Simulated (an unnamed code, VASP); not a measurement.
# BiClO in two plane-wave programs

One calculation is typed for both programs; each brings its own data sets. How far apart do they land? The cell is taken from a series of runs on this material, whose earlier steps may have relaxed, scaled, displaced or heated it; both programs get it as it stands.

Program: the unnamed code. Level of theory: plane waves, with VASP 6.6.1 beside it; HSE06. Results are calculated unless marked as measured.

## Step 1: The structure

It takes space group P4/nmm (No. 129, tetragonal). Conventional cell: a = 3.886 Å, b = 3.886 Å, c = 7.349 Å, α = 90.00°, β = 90.00°, γ = 90.00°. Nearest to Bi lie 4 O at 2.32 Å and 4 Cl at 3.05 Å. Nearest to Cl lie 4 Bi at 3.05 Å. Nearest to O lie 4 Bi at 2.32 Å. Farther neighbours and most contacts between anions are not listed.

Coordinates:

```
Bi Cl O
1.0
     3.88551    0.00000    0.00000
     0.00000    3.88551    0.00000
     0.00000    0.00000    7.34890
Bi Cl O
2 2 2
Cartesian
  1.9428 0.0000 2.4149
  0.0000 1.9428 4.9340
  0.0000 1.9428 1.0982
  1.9428 0.0000 6.2507
  0.0000 0.0000 3.6745
  1.9428 1.9428 3.6745
```

## Step 2: VASP: single point, HSE06

With cell and atoms fixed, the geometry can't cause a difference; cores, projectors, grids and the points listed under the comparison can.

Lines of VASP's logs that name or quote its potential files are left out.

The run reads the wave functions of an earlier VASP run, which isn't shown here.

File INCAR:

```
SYSTEM = BiClO
PREC = Accurate
ENCUT = 520
EDIFF = 1E-06
NELM = 100
ISMEAR = 0
SIGMA = 0.02
LREAL = .FALSE.
ALGO = Normal
LHFCALC = .TRUE.
AEXX = 0.25
GGA = PE
HFSCREEN = 0.208
LASPH = .TRUE.
NBANDS = 34
PRECFOCK = Fast
LORBIT = 11
LWAVE = .FALSE.
LCHARG = .FALSE.
KPAR = 8
ISIF = 2
```

File POSCAR:

```
BiClO
1.0
    3.8855100000      0.0000000000      0.0000000000
    0.0000000000      3.8855100000      0.0000000000
    0.0000000000      0.0000000000      7.3489000000
Bi Cl O
2 2 2
Direct
    0.5000000000      0.0000000000      0.3286074737
    0.0000000000      0.5000000000      0.6713925263
    0.0000000000      0.5000000000      0.1494397361
    0.5000000000      0.0000000000      0.8505602639
    0.0000000000      0.0000000000      0.5000000000
    0.5000000000      0.5000000000      0.5000000000
```

File KPOINTS:

```
Automatic mesh
0
Gamma
4 4 4
0 0 0
```

Potentials, in the order of the species: Bi_d, Cl and O (PBE family, release 64).

Run with:

```
$ mpirun -np 8 vasp_std
```

Numbers of over 12 decimals in the logs are rounded to 6 here.

Log:

```text
[banner, memory and clock lines left out]
running    8 mpi-ranks, on    1 nodes
 distrk:  each k-point on    1 cores,    8 groups
 distr:  one band on    1 cores,    1 groups

 POSCAR found type information on POSCAR BiClO
 POSCAR found :  3 types and       6 ions
|                                                                             |
|           W    W    AA    RRRRR   N    N  II  N    N   GGGG   !!!           |
|           W    W   A  A   R    R  NN   N  II  NN   N  G    G  !!!           |
|           W    W  A    A  R    R  N N  N  II  N N  N  G       !!!           |
|           W WW W  AAAAAA  RRRRR   N  N N  II  N  N N  G  GGG   !            |
|           WW  WW  A    A  R   R   N   NN  II  N   NN  G    G                |
|           W    W  A    A  R    R  N    N  II  N    N   GGGG   !!!           |
|                                                                             |
|     For optimal performance we recommend to set                             |
|       NCORE = 2 up to number-of-cores-per-socket                            |
|     NCORE specifies how many cores store one orbital (NPAR=cpu/NCORE).      |
|     This setting can greatly improve the performance of VASP for DFT.       |
|     The default, NCORE=1 might be grossly inefficient on modern             |
|     multi-core architectures or massively parallel machines. Do your        |
|     Unfortunately you need to use the default for GW and RPA                |
|     calculations (for HF NCORE is supported but not extensively tested      |
|     yet).                                                                   |
|                                                                             |

 LDA part: xc-table for (Slater+PW92), standard interpolation
 found WAVECAR, reading the header
 POSCAR, INCAR and KPOINTS ok, starting setup
 FFT: planning ... GRIDC
 FFT: planning ... GRID_SOFT
 FFT: planning ... GRID
 reading WAVECAR
 the WAVECAR file was read successfully
 initial charge from wavefunction
 entering main loop
       N       E                     dE             d eps       ncg     rms          rms(c)
DAV:   1    -0.358349279785E+02   -0.35835E+02   -0.97205E-01  1506   0.859E+00    0.106E+00
DAV:   2    -0.358515435629E+02   -0.16616E-01   -0.12157E-01  1346   0.203E+00    0.734E-01
DAV:   3    -0.358488834462E+02    0.26601E-02   -0.11880E-02  1830   0.775E-01    0.449E-01
DAV:   4    -0.358480226978E+02    0.86075E-03   -0.14631E-03  1312   0.278E-01    0.260E-01
DAV:   5    -0.358477443284E+02    0.27837E-03   -0.89777E-04  1570   0.197E-01    0.144E-01
DAV:   6    -0.358476678367E+02    0.76492E-04   -0.58282E-05  1620   0.678E-02    0.890E-02
DAV:   7    -0.358476412686E+02    0.26568E-04   -0.33997E-05  1558   0.479E-02    0.508E-02
DAV:   8    -0.358476371804E+02    0.40883E-05   -0.12729E-05  1464   0.251E-02    0.282E-02
DAV:   9    -0.358476365964E+02    0.58400E-06   -0.29815E-06  1166   0.144E-02
   1 F= -.35847637E+02 E0= -.35847637E+02  d E =-.499195E-33
```

Parts of OUTCAR (step 2):

```text
ion  position               nearest neighbor table
   1  0.500  0.000  0.329-   5 2.32   6 2.32   6 2.32   5 2.32   3 3.05   3 3.05   3 3.05   3 3.05
                             2 3.73   2 3.73   2 3.73   2 3.73
   2  0.000  0.500  0.671-   5 2.32   6 2.32   5 2.32   6 2.32   4 3.05   4 3.05   4 3.05   4 3.05
                             1 3.73   1 3.73   1 3.73   1 3.73
   3  0.000  0.500  0.149-   1 3.05   1 3.05   1 3.05   1 3.05
   4  0.500  0.000  0.851-   2 3.05   2 3.05   2 3.05   2 3.05
   5  0.000  0.000  0.500-   1 2.32   2 2.32   2 2.32   1 2.32
   6  0.500  0.500  0.500-   1 2.32   2 2.32   1 2.32   2 2.32

  LATTYP: Found a simple tetragonal cell.
 ALAT       =     3.8855100000
 C/A-ratio  =     1.8913604649

 Subroutine GETGRP returns: Found 16 space group operations
 (whereof  8 operations were pure point group operations)

The static configuration has the point symmetry D_2d.
 The point group associated with its full space group is D_4h.

 Found     18 irreducible k-points:

   k-points           NKPTS =     18   k-points in BZ     NKDIM =     64   number of bands    NBANDS=     34

   dimension x,y,z NGX =    30 NGY =   30 NGZ =   56
   dimension x,y,z NGXF=    60 NGYF=   60 NGZF=  112

   ENCUT  =  520.0 eV  38.22 Ry    6.18 a.u.   7.22  7.22 13.66*2*pi/ulx,y,z

   NELECT =      56.0000    total number of electrons

 k-points in reciprocal lattice and weights: Automatic mesh
   0.00000000  0.00000000  0.00000000       0.016
   0.25000000  0.00000000  0.00000000       0.062
   0.50000000  0.00000000  0.00000000       0.031
   0.25000000  0.25000000  0.00000000       0.062
   0.50000000  0.25000000  0.00000000       0.062
   0.50000000  0.50000000  0.00000000       0.016
   0.00000000  0.00000000  0.25000000       0.031
   0.25000000  0.00000000  0.25000000       0.125
   0.50000000  0.00000000  0.25000000       0.062
[...]
0.50000000  0.25000000  0.50000000       0.062
   0.50000000  0.50000000  0.50000000       0.016

  exchange ACFDT corr.  =         0.00000000  see jH, gK, PRB 81, 115126

 average (electrostatic) potential at core
       1 -99.1920       2 -99.1920       3 -85.0547       4 -85.0547       5 -62.9748
       6 -62.9748

 E-fermi :   4.1715

 k-point     1 :       0.0000    0.0000    0.0000
  band No.  band energies     occupation
    ...
     24       2.3466      2.00000
     25       2.7314      2.00000
     26       2.7314      2.00000
     27       2.9223      2.00000
     28       3.2265      2.00000
     29       8.2383      0.00000
     30       8.9229      0.00000
     31      10.6271      0.00000
     32      10.6271      0.00000
     33      12.4875      0.00000
    ...

 k-point     2 :       0.2500    0.0000    0.0000
  band No.  band energies     occupation
    ...
     24       2.5083      2.00000
     25       2.7603      2.00000
     26       3.3035      2.00000
     27       3.6602      2.00000
     28       3.6835      2.00000
     29       9.5330      0.00000
     30       9.9321      0.00000
     31      10.0890      0.00000
     32      10.2804      0.00000
     33      10.9568      0.00000
    ...

 k-point     3 :       0.5000    0.0000    0.0000
  band No.  band energies     occupation
    ...
     24       2.7781      2.00000
     25       2.8963      2.00000
     26       2.8963      2.00000
     27       4.0048      2.00000
     28       4.0048      2.00000
     29       9.7766      0.00000
     30       9.7766      0.00000
     31      10.4503      0.00000
     32      10.4503      0.00000
     33      11.2304      0.00000
    ...

  Total        0.2802053      0.2802053      0.5338324      0.0000000     -0.0000000      0.0000000
  in kB        4.0463970      4.0463970      7.7089838      0.0000000     -0.0000000      0.0000000
  external PRESSURE =       5.2672593 kB  Pullay stress =       0.0000000 kB

  energy-cutoff  :      520.00
  volume of cell :      110.95
      direct lattice vectors                 reciprocal lattice vectors
     3.885510000  0.000000000  0.000000000     0.257366472  0.000000000  0.000000000
     0.000000000  3.885510000  0.000000000     0.000000000  0.257366472  0.000000000
     0.000000000  0.000000000  7.348900000     0.000000000  0.000000000  0.136074787

 POSITION                                       TOTAL-FORCE (eV/Angst)
 -----------------------------------------------------------------------------------
      1.94276      0.00000      2.41490        -0.000000      0.000000      0.284363
      0.00000      1.94276      4.93400         0.000000      0.000000     -0.284363
      0.00000      1.94276      1.09822        -0.000000     -0.000000     -0.004247
      1.94276      0.00000      6.25068        -0.000000      0.000000      0.004247
      0.00000      0.00000      3.67445         0.000000      0.000000      0.000000
      1.94276      1.94276      3.67445         0.000000      0.000000      0.000000
 -----------------------------------------------------------------------------------
    total drift:                               -0.000011     -0.000008      0.000001

  FREE ENERGIE OF THE ION-ELECTRON SYSTEM (eV)
  ---------------------------------------------------
  free  energy   TOTEN  =       -35.8476365964 eV

  energy  without entropy=      -35.8476365964  energy(sigma->0) =      -35.84763660

 total charge
# of ion       s       p       d       tot
------------------------------------------
    1        1.702   0.780  10.018  12.500
    2        1.702   0.780  10.018  12.500
    3        1.595   3.554   0.000   5.149
    4        1.595   3.554   0.000   5.149
    5        1.578   3.456   0.000   5.033
    6        1.578   3.456   0.000   5.033
--------------------------------------------------
tot          9.750  15.579  20.037  45.365

[... 3 further parts left out ...]
```

The run ends at a pressure of 0.53 GPa, with forces up to 0.28 eV/Å.

(Part 1 of 2 ends here.)

[Lines on the potential files, build, host, timing and source positions are cut from VASP's logs without a mark.]

[Logs are printed without paths, hosts, clocks, repeated set-up lines and the standing remarks that a program may print on its own settings, such as how far it seeks lower states.]

[Hosts, paths, dates, database ids (printed as entryN), source tags and the programs' standing remarks are cut or masked in the printed files.]

[VASP runs that did not converge can be left out without a line of their own.]
